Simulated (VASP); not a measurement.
# Ta2O5 (C2/c) in VASP: single point with r2SCAN

Aim: the single point of Ta2O5 with r2SCAN.

Everything below comes from runs of VASP 6.6.1. Logs are shortened: lines on timing, memory, paths and dates and some standing lists are left out, and cuts for length are marked.

## 1. The cell of the first run

The structure is monoclinic, space group C2/c (No. 15). The conventional cell has a = 12.820 Å, b = 4.866 Å, c = 5.535 Å, α = 90.00°, β = 103.83°, γ = 90.00°. Ta (site symmetry 1) has 6 O at 1.84 to 2.16 Å within 2.4 Å. O (site symmetry 2) has 2 Ta at 1.91 Å within 2.5 Å. Within 2.4 Å of O (site symmetry 1) lie 2 Ta at 1.84 to 1.99 Å. Within 2.6 Å of O (site symmetry 1) lie 3 Ta at 1.99 to 2.16 Å.

## 2. Single point, r2SCAN

POSCAR reads:

```
Ta2O5
1.0
    6.4099702612      2.4332000508      0.0254262433
    6.4099702612     -2.4332000508      0.0254262433
    1.3443322848      0.0000000000     -5.3693051489
Ta O
4 10
Direct
    0.3865718179      0.8939727661      0.7346634742
    0.1060272339      0.6134281821      0.7653365258
    0.6134281821      0.1060272339      0.2653365258
    0.8939727661      0.3865718179      0.2346634742
    0.1032701615      0.8967298385      0.7500000000
    0.8967298385      0.1032701615      0.2500000000
    0.4443679654      0.3350699189     -0.0249767384
    0.6649300811      0.5556320346      0.5249767384
    0.5556320346      0.6649300811      1.0249767384
    0.3350699189      0.4443679654      0.4750232616
    0.7242954774      0.8658261025      0.6277085462
    0.1341738975      0.2757045226      0.8722914538
    0.2757045226      0.1341738975      0.3722914538
    0.8658261025      0.7242954774      0.1277085462
```

INCAR.step1 reads:

```
PREC     = Accurate       # precision mode
ENCUT    = 520            # plane-wave cutoff, eV
ISMEAR   = -1             # smearing method
SIGMA    = 0.1444         # smearing width, eV
LREAL    = False          # projectors in reciprocal space
LASPH    = True           # aspherical terms in the spheres
NELM     = 100            # most SCF steps
NBANDS   = 65             # bands
GGA      = PE             # functional
ALGO     = Normal         # electronic algorithm
EDIFF    = 1E-4           # SCF threshold, eV
LWAVE    = True           # write WAVECAR
LCHARG   = False          # write CHGCAR
```

INCAR.step2 reads:

```
PREC     = Accurate       # precision mode
ENCUT    = 520            # plane-wave cutoff, eV
EDIFF    = 1E-6           # SCF threshold, eV
ISMEAR   = -1             # smearing method
SIGMA    = 0.1444         # smearing width, eV
LREAL    = False          # projectors in reciprocal space
LASPH    = True           # aspherical terms in the spheres
NELM     = 100            # most SCF steps
ALGO     = Normal         # electronic algorithm
ISIF     = 2              # what is computed and relaxed
LWAVE    = False          # write WAVECAR
LCHARG   = False          # write CHGCAR
METAGGA  = R2SCAN         # meta-GGA
LMIXTAU  = True         
NBANDS   = 65             # bands
ISTART   = 1
```

KPOINTS reads:

```
regular mesh
0
Gamma
  4 4 4
```

Potentials or basis: VASP PAW PBE potentials, release 64 (Ta_pv, O).

On the command line:

```sh
$ cat potpaw_PBE.64/Ta_pv/POTCAR potpaw_PBE.64/O/POTCAR > POTCAR
$ cp INCAR.step1 INCAR
$ mpirun -np 1 vasp_std > vasp.out
$ cp INCAR.step2 INCAR
$ mpirun -np 1 vasp_std > vasp.out
```

OUTCAR:

```text
PREC = Accurate
   ENCUT = 520
   EDIFF = 1E-6
   ISMEAR = -1
   LREAL = False
   LASPH = True
   NELM = 100
   ISIF = 2
   METAGGA = R2SCAN
   ISTART = 1

 ion  position               nearest neighbor table
   1  0.387  0.894  0.735-   9 1.84   5 1.91  12 1.99   8 1.99  11 2.13  13 2.16   3 3.34   2 3.56

   2  0.106  0.613  0.765-  10 1.84   5 1.91  11 1.99   7 1.99  12 2.13  14 2.16   4 3.34   1 3.56

   3  0.613  0.106  0.265-   7 1.84   6 1.91  14 1.99  10 1.99  13 2.13  11 2.16   1 3.34   4 3.56

   4  0.894  0.387  0.235-   8 1.84   6 1.91  13 1.99   9 1.99  14 2.13  12 2.16   2 3.34   3 3.56

   5  0.103  0.897  0.750-   1 1.91   2 1.91
   6  0.897  0.103  0.250-   3 1.91   4 1.91
   7  0.444  0.335  0.975-   3 1.84   2 1.99
   8  0.665  0.556  0.525-   4 1.84   1 1.99
   9  0.556  0.665  0.025-   1 1.84   4 1.99
  10  0.335  0.444  0.475-   2 1.84   3 1.99
  11  0.724  0.866  0.628-   2 1.99   1 2.13   3 2.16
  12  0.134  0.276  0.872-   1 1.99   2 2.13   4 2.16
  13  0.276  0.134  0.372-   4 1.99   3 2.13   1 2.16
  14  0.866  0.724  0.128-   3 1.99   4 2.13   2 2.16

  LATTYP: Found a base centered monoclinic cell.
 ALAT       =    12.8200413795
 B/A-ratio  =     0.3795931665
 C/A-ratio  =     0.4317489913
 COS(beta)  =    -0.2390269311

  Lattice vectors:

 A1 = (  -6.4099702612,  -2.4332000508,  -0.0254262433)
 A2 = (  -6.4099702612,   2.4332000508,  -0.0254262433)
 A3 = (   1.3443322848,   0.0000000000,  -5.3693051489)

Analysis of symmetry for initial positions (statically):
=====================================================================
 Subroutine PRICEL returns:
 Original cell was already a primitive cell.

 Routine SETGRP: Setting up the symmetry group for a
 base centered monoclinic supercell.

 Subroutine GETGRP returns: Found  4 space group operations
 (whereof  2 operations were pure point group operations)
 out of a pool of  4 trial point group operations.

The static configuration has the point symmetry S_2 .
 The point group associated with its full space group is C_2h.

Analysis of symmetry for dynamics (positions and initial velocities):
=====================================================================
 Subroutine PRICEL returns:
 Original cell was already a primitive cell.

 Routine SETGRP: Setting up the symmetry group for a
 base centered monoclinic supercell.

 Subroutine GETGRP returns: Found  4 space group operations
 (whereof  2 operations were pure point group operations)
 out of a pool of  4 trial point group operations.

The dynamic configuration has the point symmetry S_2 .
 The point group associated with its full space group is C_2h.

 Subroutine INISYM returns: Found  4 space group operations
 (whereof  2 operations are pure point group operations),
 and found     1 'primitive' translations

----------------------------------------------------------------------------------------

                                     Primitive cell

  volume of cell :     167.6537

  direct lattice vectors                    reciprocal lattice vectors
     6.409970261  2.433200051  0.025426243     0.077926090  0.205490708  0.019510636
     6.409970261 -2.433200051  0.025426243     0.077926090 -0.205490708  0.019510636
     1.344332285  0.000000000 -5.369305149     0.000738035  0.000000000 -0.186059054

  length of vectors
     6.856298399  6.856298399  5.535039934     0.220634474  0.220634474  0.186060518

  position of ions in fractional coordinates (direct lattice)
     0.386571818  0.893972766  0.734663474
     0.106027234  0.613428182  0.765336526
     0.613428182  0.106027234  0.265336526
     0.893972766  0.386571818  0.234663474
     0.103270161  0.896729839  0.750000000
     0.896729839  0.103270161  0.250000000
     0.444367965  0.335069919  0.975023262
     0.664930081  0.555632035  0.524976738
     0.555632035  0.664930081  0.024976738
     0.335069919  0.444367965  0.475023262
     0.724295477  0.865826103  0.627708546
     0.134173897  0.275704523  0.872291454
     0.275704523  0.134173897  0.372291454
     0.865826103  0.724295477  0.127708546

  ion indices of the primitive-cell ions
   primitive index   ion index
                 1           1
                 2           2
                 3           3
                 4           4
                 5           5
                 6           6
                 7           7
                 8           8
                 9           9
                10          10
                11          11
                12          12
                13          13
                14          14

----------------------------------------------------------------------------------------

 KPOINTS: regular mesh

Automatic generation of k-mesh.
 Grid dimensions read from file:
 generate k-points for:    4    4    4

 Generating k-lattice:

  Cartesian coordinates                     Fractional coordinates (reciprocal lattice)
     0.019481522  0.051372677  0.004877659     0.250000000  0.000000000 -0.000000000
     0.019481522 -0.051372677  0.004877659     0.000000000  0.250000000 -0.000000000
     0.000184509  0.000000000 -0.046514763     0.000000000  0.000000000  0.250000000

  Length of vectors
     0.055158619  0.055158619  0.046515129

  Shift w.r.t. Gamma in fractional coordinates (k-lattice)
     0.000000000  0.000000000  0.000000000

 Subroutine IBZKPT returns following result:
 ===========================================

 Found     24 irreducible k-points:

 Following reciprocal coordinates:
            Coordinates               Weight
  0.000000  0.000000  0.000000      1.000000
  0.250000  0.000000 -0.000000      4.000000
  0.500000  0.000000 -0.000000      2.000000
  0.250000  0.250000 -0.000000      2.000000
  0.500000  0.250000 -0.000000      4.000000
 -0.250000  0.250000  0.000000      2.000000
[... 16 lines left out ...]
 -0.250000  0.250000  0.500000      2.000000
  0.500000  0.500000  0.500000      1.000000
   k-points           NKPTS =     24   k-points in BZ     NKDIM =     24   number of bands    NBANDS=     65
   number of dos      NEDOS =    301   number of ions     NIONS =     14
   total plane-waves  NPLWV = 122472
   dimension x,y,z NGX =    54 NGY =   54 NGZ =   42
   dimension x,y,z NGXF=   108 NGYF=  108 NGZF=   84
   ions per type =               4  10
   NGX,Y,Z   is equivalent  to a cutoff of  13.09, 13.09, 12.61 a.u.
   NGXF,Y,Z  is equivalent  to a cutoff of  26.19, 26.19, 25.23 a.u.
 SYSTEM =  unknown system
   PREC   = accura    normal or accurate (medium, high low for compatibility)
   ISTART =      1    job   : 0-new  1-cont  2-samecut
   ICHARG =      0    charge: 1-file 2-atom 10-const
   ISPIN  =      1    spin polarized calculation?
   LNONCOLLINEAR =      F non collinear calculations
   LSORBIT =      F    spin-orbit coupling
   LASPH  =      T    aspherical Exc in radial PAW
   ENCUT  =  520.0 eV  38.22 Ry    6.18 a.u.  12.75 12.75 10.29*2*pi/ulx,y,z
   NELM   =    100;   NELMIN=  2; NELMDL=  0     # of ELM steps
   EDIFF  = 0.1E-05   stopping-criterion for ELM
   LREAL  =      F    real-space projection
   EDIFFG = 0.1E-04   stopping-criterion for IOM
   NSW    =      0    number of steps for IOM
   IBRION =     -1    ionic relax: 0-MD 1-quasi-New 2-CG
   NFREE  =      0    steps in history (QN), initial steepest desc. (CG)
   ISIF   =      2    stress and relaxation
   ISYM   =      2    0-nonsym 1-usesym 2-fastsym
   POTIM  = 0.5000    time-step for ionic-motion
   TEBEG  =    0.0;   TEEND  =   0.0 temperature during run
   PSTRESS=    0.0 pullay stress
   NELECT =     104.0000    total number of electrons
   NUPDOWN=      -1.0000    fix difference up-down
   EMIN   =  10.00;   EMAX   =-10.00  energy-range for DOS
   EFERMI =   0.00;   METHOD = LEGACY
   ISMEAR =    -1;   SIGMA  =   0.14  broadening in eV -4-tet -1-fermi 0-gaus
   EFERMI_NEDOS =   21; number of points for ismear=-14 and -15
   IALGO  =     38    algorithm
   IMIX   =      4    mixing-type and parameters
     AMIX     =   0.40;   BMIX     =  1.00
     AMIX_MAG =   1.60;   BMIX_MAG =  1.00
  volume/ion in A,a.u.               =      11.98        80.81
  Fermi-wavevector in a.u.,A,eV,Ry     =   1.396202  2.638439 26.522927  1.949380
  Thomas-Fermi vector in A             =   2.519579
   LORBIT       =      0    0 simple, 1 ext, 2 COOP (PROOUT), +10 PAW based schemes
   METAGGA = R2SCAN    functional components
   LHFCALC =     F    Hartree Fock is set to
   AEXX    =    0.0000 exact exchange contribution
   IVDW    =     0    specifies the selected vdW correction
   LEPSILON=     F    determine dielectric tensor
   LRPA    =     F    only Hartree local field effects (RPA)
 non-spin polarized calculation
  energy-cutoff  :      520.00
  volume of cell :      167.65
 maximum number of plane-waves:      4527
 NGX is ok and might be reduce to    54
   NGX = 25   NGY = 25   NGZ = 21

 number of electron     104.0000009 magnetization

 Free energy of the ion-electron system (eV)
  ---------------------------------------------------
  ext. energy  EPLUGINS =         0.00000000
  ---------------------------------------------------
  free energy    TOTEN  =      -297.25844047 eV

  energy without entropy =     -297.25843001  energy(sigma->0) =     -297.25843524

 E-fermi :   3.2201     XC(G=0): -11.6906

 val. band max:        1.4034592443   @ k =   0.0000   0.0000   0.0000
 cond. band min:       5.0523628669   @ k =  -0.2500   0.2500   0.0000
 fundamental gap:      3.6489036226
 Fermi energy:         3.2200895328

 k-point     1 :       0.0000    0.0000    0.0000
  band No.  band energies     occupation
      1     -33.8806      2.00000
      2     -33.8788      2.00000
      3     -33.8328      2.00000
      4     -33.8142      2.00000
      5     -33.7733      2.00000
      6     -33.7532      2.00000
[... 56 lines left out ...]
     63       8.1940      0.00000
     64       8.7494      0.00000

 k-point     2 :       0.2500    0.0000   -0.0000
  band No.  band energies     occupation
      1     -33.8654      2.00000
      2     -33.8630      2.00000
      3     -33.8130      2.00000
      4     -33.7976      2.00000
      5     -33.7663      2.00000
      6     -33.7518      2.00000
[... 1463 lines left out ...]
     63       7.9787      0.00000
     64       7.9787      0.00000

 k-point    24 :       0.5000    0.5000    0.5000
  band No.  band energies     occupation
      1     -33.8353      2.00000
      2     -33.8353      2.00000
      3     -33.7799      2.00000
      4     -33.7799      2.00000
      5     -33.7503      2.00000
      6     -33.7503      2.00000
[... 56 lines left out ...]
     63       8.0981      0.00000
     64       8.0981      0.00000
 [bands above 64 left out]

------------------------ aborting loop because EDIFF is reached ----------------------------------------

  FORCE on cell =-STRESS in cart. coord.  units (eV):
  Direction    XX          YY          ZZ          XY          YZ          ZX
  --------------------------------------------------------------------------------------
  -------------------------------------------------------------------------------------
  Total        1.5015247      1.5234958      1.7968889      0.0000000      0.0000000     -0.0098856
  in kB       14.3492781     14.5592444     17.1719176      0.0000000      0.0000000     -0.0944710
  external PRESSURE =      15.3601467 kB  Pullay stress =       0.0000000 kB

 VOLUME and BASIS-vectors are now :
 -----------------------------------------------------------------------------
  energy-cutoff  :      520.00
  volume of cell :      167.65
      direct lattice vectors                 reciprocal lattice vectors
     6.409970261  2.433200051  0.025426243     0.077926090  0.205490708  0.019510636
     6.409970261 -2.433200051  0.025426243     0.077926090 -0.205490708  0.019510636
     1.344332285  0.000000000 -5.369305149     0.000738035  0.000000000 -0.186059054

 POSITION                                       TOTAL-FORCE (eV/Angst)
 -----------------------------------------------------------------------------------
      9.19588     -1.23461     -3.91207         0.053383     -0.062658      0.101586
      5.64055     -1.23461     -4.09103        -0.053383     -0.062658     -0.101586
      4.96839      1.23461     -1.40638        -0.053383      0.062658     -0.101586
      8.52372      1.23461     -1.22742         0.053383      0.062658      0.101586
      7.41822     -1.93065     -4.00155        -0.000000     -0.091197      0.000000
      6.74605      1.93065     -1.31690        -0.000000      0.091197      0.000000
      6.30693      0.26594     -5.21538         0.031089     -0.038102      0.121606
      8.52951      0.26594     -2.78773        -0.031089     -0.038102     -0.121606
      7.85734     -0.26594     -0.10307        -0.031089      0.038102     -0.121606
      5.63476     -0.26594     -2.53073         0.031089      0.038102      0.121606
     11.03648     -0.34437     -3.32993        -0.009353     -0.026940      0.008209
      3.79996     -0.34437     -4.67318         0.009353     -0.026940     -0.008209
      3.12779      0.34437     -1.98852         0.009353      0.026940     -0.008209
     10.36431      0.34437     -0.64528        -0.009353      0.026940      0.008209
 -----------------------------------------------------------------------------------
    total drift:                                0.000000     -0.000000     -0.000000

  FREE ENERGIE OF THE ION-ELECTRON SYSTEM (eV)
  ---------------------------------------------------
  free  energy   TOTEN  =      -297.2584404666 eV

  energy  without entropy=     -297.2584300087  energy(sigma->0) =     -297.25843524
```

Wall time 34 min (1 thread of Intel Xeon Platinum 8259CL at 2.50GHz (Skylake/Cascade Lake), shared host); peak memory 0.49 GiB.

Results:

* Free energy: -297.2584 eV
* Pressure: 1.5 GPa
* Largest force: 0.131 eV/Å
* Band gap on the k mesh: 3.65 eV, indirect (least direct gap 3.86 eV)

Forces in eV/Å, atoms in the order of the input:
```
Ta   0.053 -0.063  0.102
Ta  -0.053 -0.063 -0.102
Ta  -0.053  0.063 -0.102
Ta   0.053  0.063  0.102
O    0.000 -0.091  0.000
O    0.000  0.091  0.000
O    0.031 -0.038  0.122
O   -0.031 -0.038 -0.122
O   -0.031  0.038 -0.122
O    0.031  0.038  0.122
O   -0.009 -0.027  0.008
O    0.009 -0.027 -0.008
O    0.009  0.027 -0.008
O   -0.009  0.027  0.008
```

Stress tensor (GPa, compression positive):
```
 1.43  0.00 -0.01
 0.00  1.46  0.00
-0.01  0.00  1.72
```

Caveat: the PAW data sets were made with another functional, which shifts forces and pressure a little; spin-orbit coupling is left out, which moves the levels of the heavy elements. A k mesh can miss the band edges.
